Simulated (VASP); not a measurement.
# SnF4 (I4mm) in VASP: a series of runs

SnF4 is run at these levels: r2SCAN; tasks: single point.

All numbers are computed with VASP 6.6.1; they aren't measurements. Logs are shortened: lines on timing, memory, paths and dates and some standing lists are left out, and cuts for length are marked.

**1. The cell of the first run**

Symmetry: I4mm, No. 107, tetragonal system. The conventional cell has a = 4.050 Å, b = 4.050 Å, c = 7.930 Å, α = 90.00°, β = 90.00°, γ = 90.00°. Within 2.2 Å of Sn (site symmetry 4mm) lie 6 F at 1.63 to 2.13 Å. F (site symmetry 4mm) has 1 Sn at 2.13 Å and 12 F at 2.76 to 2.91 Å within 3.0 Å. F (site symmetry 4mm) has 1 Sn at 1.63 Å within 2.2 Å. Within 3.0 Å of F (site symmetry 2mm) lie 2 Sn at 2.04 Å and 12 F at 2.76 to 2.91 Å.

**2. Single point, r2SCAN**

File POSCAR:

```
SnF4
1.0
   -2.0250000000      2.0250000000      3.9650000000
    2.0250000000     -2.0250000000      3.9650000000
    2.0250000000      2.0250000000     -3.9650000000
Sn F
1 4
Direct
   -0.0315258512     -0.0315258512      0.0000000000
    0.2370000000      0.2370000000      0.0000000000
    0.7630000000      0.7630000000      0.0000000000
    0.5000000000      0.0000000000      0.5000000000
    0.0000000000      0.5000000000      0.5000000000
```

File INCAR.step1:

```
PREC = Accurate
ENCUT = 520
ISMEAR = 0
SIGMA = 0.05
LREAL = False
LASPH = True
NELM = 60
NBANDS = 29
GGA = PE
ALGO = Normal
EDIFF = 1E-4
LWAVE = True
LCHARG = False
```

File INCAR.step2:

```
PREC = Accurate
ENCUT = 520
EDIFF = 1E-6
ISMEAR = 0
SIGMA = 0.05
LREAL = False
LASPH = True
NELM = 60
ALGO = Normal
ISIF = 2
LWAVE = False
LCHARG = False
METAGGA = R2SCAN
LMIXTAU = True
NBANDS = 29
ISTART = 1
```

File KPOINTS:

```
Automatic mesh
0
Gamma
  8 8 8
```

Potentials or basis: VASP PAW PBE potentials, release 64 (Sn_d, F).

Started as:

```bash
$ cat potpaw_PBE.64/Sn_d/POTCAR potpaw_PBE.64/F/POTCAR > POTCAR
$ cp INCAR.step1 INCAR
$ mpirun -np 1 vasp_std > vasp.out
$ cp INCAR.step2 INCAR
$ mpirun -np 1 vasp_std > vasp.out
```

OUTCAR:

```text
PREC = Accurate
   ENCUT = 520
   EDIFF = 1E-6
   ISMEAR = 0
   LREAL = False
   LASPH = True
   NELM = 60
   ISIF = 2
   METAGGA = R2SCAN
   ISTART = 1

 ion  position               nearest neighbor table
   1  0.968  0.968  0.000-   3 1.63   5 2.04   4 2.04   4 2.04   5 2.04   2 2.13
   2  0.237  0.237  0.000-   1 2.13
   3  0.763  0.763  0.000-   1 1.63
   4  0.500  0.000  0.500-   1 2.04   1 2.04
   5  0.000  0.500  0.500-   1 2.04   1 2.04

  LATTYP: Found a body centered tetragonal cell.
 ALAT       =     4.0500000000
 C/A-ratio  =     1.9580246914

  Lattice vectors:

 A1 = (  -2.0250000000,   2.0250000000,   3.9650000000)
 A2 = (   2.0250000000,  -2.0250000000,   3.9650000000)
 A3 = (   2.0250000000,   2.0250000000,  -3.9650000000)

Analysis of symmetry for initial positions (statically):
=====================================================================
 Subroutine PRICEL returns:
 Original cell was already a primitive cell.

 Routine SETGRP: Setting up the symmetry group for a
 body centered tetragonal supercell.

 Subroutine GETGRP returns: Found  8 space group operations
 (whereof  8 operations were pure point group operations)
 out of a pool of 16 trial point group operations.

The static configuration has the point symmetry C_4v.

Analysis of symmetry for dynamics (positions and initial velocities):
=====================================================================
 Subroutine PRICEL returns:
 Original cell was already a primitive cell.

 Routine SETGRP: Setting up the symmetry group for a
 body centered tetragonal supercell.

 Subroutine GETGRP returns: Found  8 space group operations
 (whereof  8 operations were pure point group operations)
 out of a pool of 16 trial point group operations.

The dynamic configuration has the point symmetry C_4v.

 Subroutine INISYM returns: Found  8 space group operations
 (whereof  8 operations are pure point group operations),
 and found     1 'primitive' translations

----------------------------------------------------------------------------------------

                                     Primitive cell

  volume of cell :      65.0359

  direct lattice vectors                    reciprocal lattice vectors
    -2.025000000  2.025000000  3.965000000     0.000000000  0.246913580  0.126103405
     2.025000000 -2.025000000  3.965000000     0.246913580  0.000000000  0.126103405
     2.025000000  2.025000000 -3.965000000     0.246913580  0.246913580  0.000000000

  length of vectors
     4.891060723  4.891060723  4.891060723     0.277251483  0.277251483  0.349188534

  position of ions in fractional coordinates (direct lattice)
     0.968474149  0.968474149  0.000000000
     0.237000000  0.237000000  0.000000000
     0.763000000  0.763000000  0.000000000
     0.500000000  0.000000000  0.500000000
     0.000000000  0.500000000  0.500000000

  ion indices of the primitive-cell ions
   primitive index   ion index
                 1           1
                 2           2
                 3           3
                 4           4
                 5           5

----------------------------------------------------------------------------------------

 KPOINTS: Automatic mesh

Automatic generation of k-mesh.
 Grid dimensions read from file:
 generate k-points for:    8    8    8

 Generating k-lattice:

  Cartesian coordinates                     Fractional coordinates (reciprocal lattice)
     0.000000000  0.030864198  0.015762926     0.125000000  0.000000000 -0.000000000
     0.030864198  0.000000000  0.015762926     0.000000000  0.125000000 -0.000000000
     0.030864198  0.030864198  0.000000000     0.000000000  0.000000000  0.125000000

  Length of vectors
     0.034656435  0.034656435  0.043648567

  Shift w.r.t. Gamma in fractional coordinates (k-lattice)
     0.000000000  0.000000000  0.000000000

 Subroutine IBZKPT returns following result:
 ===========================================

 Found     59 irreducible k-points:

 Following reciprocal coordinates:
            Coordinates               Weight
  0.000000  0.000000  0.000000      1.000000
  0.125000 -0.000000  0.000000      8.000000
  0.250000 -0.000000  0.000000      8.000000
  0.375000  0.000000  0.000000      8.000000
  0.500000 -0.000000  0.000000      4.000000
  0.125000  0.125000  0.000000      8.000000
[... 16 lines left out ...]
  0.250000  0.125000  0.125000     16.000000
  0.375000  0.125000  0.125000      8.000000
 [... further k-points ...]
   k-points           NKPTS =     59   k-points in BZ     NKDIM =     59   number of bands    NBANDS=     29
   number of dos      NEDOS =    301   number of ions     NIONS =      5
   total plane-waves  NPLWV =  46656
   dimension x,y,z NGX =    36 NGY =   36 NGZ =   36
   dimension x,y,z NGXF=    72 NGYF=   72 NGZF=   72
   ions per type =               1   4
   NGX,Y,Z   is equivalent  to a cutoff of  12.24, 12.24, 12.24 a.u.
   NGXF,Y,Z  is equivalent  to a cutoff of  24.47, 24.47, 24.47 a.u.
 SYSTEM =  unknown system
   PREC   = accura    normal or accurate (medium, high low for compatibility)
   ISTART =      1    job   : 0-new  1-cont  2-samecut
   ICHARG =      0    charge: 1-file 2-atom 10-const
   ISPIN  =      1    spin polarized calculation?
   LNONCOLLINEAR =      F non collinear calculations
   LSORBIT =      F    spin-orbit coupling
   LASPH  =      T    aspherical Exc in radial PAW
   ENCUT  =  520.0 eV  38.22 Ry    6.18 a.u.   9.09  9.09  9.09*2*pi/ulx,y,z
   NELM   =     60;   NELMIN=  2; NELMDL=  0     # of ELM steps
   EDIFF  = 0.1E-05   stopping-criterion for ELM
   LREAL  =      F    real-space projection
[... 7 lines left out ...]
   TEBEG  =    0.0;   TEEND  =   0.0 temperature during run
   PSTRESS=    0.0 pullay stress
   NELECT =      42.0000    total number of electrons
   NUPDOWN=      -1.0000    fix difference up-down
   EMIN   =  10.00;   EMAX   =-10.00  energy-range for DOS
   EFERMI =   0.00;   METHOD = LEGACY
   ISMEAR =     0;   SIGMA  =   0.05  broadening in eV -4-tet -1-fermi 0-gaus
   EFERMI_NEDOS =   21; number of points for ismear=-14 and -15
   IALGO  =     38    algorithm
   IMIX   =      4    mixing-type and parameters
     AMIX     =   0.40;   BMIX     =  1.00
     AMIX_MAG =   1.60;   BMIX_MAG =  1.00
  volume/ion in A,a.u.               =      13.01        87.78
  Fermi-wavevector in a.u.,A,eV,Ry     =   1.415056  2.674067 27.244067  2.002382
  Thomas-Fermi vector in A             =   2.536534
   LORBIT       =      0    0 simple, 1 ext, 2 COOP (PROOUT), +10 PAW based schemes
   METAGGA = R2SCAN    functional components
   LHFCALC =     F    Hartree Fock is set to
   AEXX    =    0.0000 exact exchange contribution
   IVDW    =     0    specifies the selected vdW correction
   LEPSILON=     F    determine dielectric tensor
   LRPA    =     F    only Hartree local field effects (RPA)
 non-spin polarized calculation
 Gauss-broadening in eV      SIGMA  =   0.05
  energy-cutoff  :      520.00
  volume of cell :       65.04
 maximum number of plane-waves:      1784
   NGX = 19   NGY = 19   NGZ = 19

 number of electron      42.0000035 magnetization

 Free energy of the ion-electron system (eV)
  ---------------------------------------------------
  ext. energy  EPLUGINS =         0.00000000
  ---------------------------------------------------
  free energy    TOTEN  =       -48.30542708 eV

  energy without entropy =      -48.30542708  energy(sigma->0) =      -48.30542708

 E-fermi :   0.1120     XC(G=0): -10.3304

 val. band max:       -0.1036398000   @ k =   0.5000   0.5000   0.0000
 cond. band min:       3.6254833672   @ k =   0.0000   0.0000   0.0000
 fundamental gap:      3.7291231672
 Fermi energy:         0.1120494368

 k-point     1 :       0.0000    0.0000    0.0000
  band No.  band energies     occupation
      1     -25.3115      2.00000
      2     -23.8122      2.00000
      3     -23.7671      2.00000
      4     -20.5085      2.00000
      5     -20.0411      2.00000
      6     -19.9931      2.00000
[... 21 lines left out ...]
     28      16.2307      0.00000
     29      16.7524      0.00000

 k-point     2 :       0.1250   -0.0000    0.0000
  band No.  band energies     occupation
      1     -25.3091      2.00000
      2     -23.7948      2.00000
      3     -23.7102      2.00000
      4     -20.5187      2.00000
      5     -20.0436      2.00000
      6     -19.9942      2.00000
[... 21 lines left out ...]
     28      16.1971      0.00000
     29      16.7975      0.00000

 k-point     3 :       0.2500   -0.0000    0.0000
  band No.  band energies     occupation
      1     -25.3038      2.00000
      2     -23.7833      2.00000
      3     -23.5285      2.00000
      4     -20.5441      2.00000
      5     -20.0498      2.00000
      6     -19.9950      2.00000
[... 21 lines left out ...]
     28      16.4467      0.00000
     29      16.9057      0.00000

 k-point     4 :       0.3750    0.0000    0.0000
  band No.  band energies     occupation
      1     -25.2984      2.00000
      2     -23.7750      2.00000
      3     -23.3156      2.00000
      4     -20.5702      2.00000
      5     -20.0559      2.00000
      6     -19.9905      2.00000
[... 21 lines left out ...]
     28      16.8885      0.00000
     29      17.0162      0.00000

 k-point     5 :       0.5000   -0.0000    0.0000
  band No.  band energies     occupation
      1     -25.2962      2.00000
      2     -23.7715      2.00000
      3     -23.2161      2.00000
      4     -20.5811      2.00000
      5     -20.0584      2.00000
      6     -19.9901      2.00000
[... 21 lines left out ...]
     28      17.0627      0.00000
     29      17.1808      0.00000
[... 510 lines left out ...]
     28      16.5852      0.00000
     29      16.8905      0.00000

 k-point    22 :       0.1250    0.1250    0.1250
  band No.  band energies     occupation
      1     -25.2983      2.00000
      2     -23.5537      2.00000
      3     -23.5001      2.00000
      4     -20.5534      2.00000
      5     -20.0580      2.00000
      6     -20.0236      2.00000
[... 21 lines left out ...]
     28      15.9543      0.00000
     29      17.1460      0.00000

 k-point    23 :       0.2500    0.1250    0.1250
  band No.  band energies     occupation
      1     -25.2937      2.00000
      2     -23.5236      2.00000
      3     -23.3109      2.00000
      4     -20.5709      2.00000
      5     -20.0637      2.00000
      6     -20.0626      2.00000
[... 21 lines left out ...]
     28      16.1667      0.00000
     29      17.3919      0.00000

 k-point    24 :       0.3750    0.1250    0.1250
  band No.  band energies     occupation
      1     -25.2918      2.00000
      2     -23.5197      2.00000
      3     -23.2124      2.00000
      4     -20.5784      2.00000
      5     -20.1081      2.00000
      6     -20.0659      2.00000
[... 21 lines left out ...]
     28      16.4698      0.00000
     29      17.3303      0.00000

 [... further k-points ...]
[... 5 lines left out ...]
  --------------------------------------------------------------------------------------
  -------------------------------------------------------------------------------------
  Total        0.2331566      0.2331566     15.0481508      0.0000000      0.0000000      0.0000000
  in kB        5.7438757      5.7438757    370.7152737      0.0000000      0.0000000      0.0000000
  external PRESSURE =     127.4010083 kB  Pullay stress =       0.0000000 kB

 VOLUME and BASIS-vectors are now :
 -----------------------------------------------------------------------------
  energy-cutoff  :      520.00
  volume of cell :       65.04
      direct lattice vectors                 reciprocal lattice vectors
    -2.025000000  2.025000000  3.965000000     0.000000000  0.246913580  0.126103405
     2.025000000 -2.025000000  3.965000000     0.246913580  0.000000000  0.126103405
     2.025000000  2.025000000 -3.965000000     0.246913580  0.246913580  0.000000000

 POSITION                                       TOTAL-FORCE (eV/Angst)
 -----------------------------------------------------------------------------------
      0.00000      0.00000      7.68000         0.000000      0.000000     15.414929
      0.00000      0.00000      1.87941        -0.000000     -0.000000     -2.404662
      0.00000      0.00000      6.05059        -0.000000     -0.000000    -12.797743
      0.00000      2.02500      0.00000        -0.000000     -0.000000     -0.106262
      2.02500      0.00000      0.00000        -0.000000     -0.000000     -0.106262
 -----------------------------------------------------------------------------------
    total drift:                                0.000004      0.000004     -0.000994

  FREE ENERGIE OF THE ION-ELECTRON SYSTEM (eV)
  ---------------------------------------------------
  free  energy   TOTEN  =       -48.3054270793 eV

  energy  without entropy=      -48.3054270793  energy(sigma->0) =      -48.30542708
```

It took 3.2 min on 1 thread of Intel Xeon 6975P-C (Granite Rapids), shared host; peak memory 0.27 GiB.

What came out:

| Property | Result |
| --- | --- |
| Free energy | -48.3054 eV |
| Pressure | 12.7 GPa |
| Largest force | 15.415 eV/Å |
| Band gap on the k mesh | 3.73 eV (least direct gap 3.84 eV) |

Forces in eV/Å, atoms in the order of the input:
```
Sn    0.000   0.000  15.415
F     0.000   0.000  -2.405
F     0.000   0.000 -12.798
F     0.000   0.000  -0.106
F     0.000   0.000  -0.106
```

Caveat: the cell differs from its parent crystal (all Sn atoms moved -0.250 Å, as atom 1 towards its neighbour atom 2 (F) at 1.879 Å); the stress differs along the axes, from 1 to 37 GPa; the PAW data sets were made with another functional, which shifts forces and pressure a little; spin-orbit coupling is left out, which moves the levels of the heavy elements. A k mesh can miss the band edges.

[end of part 1 of 2]
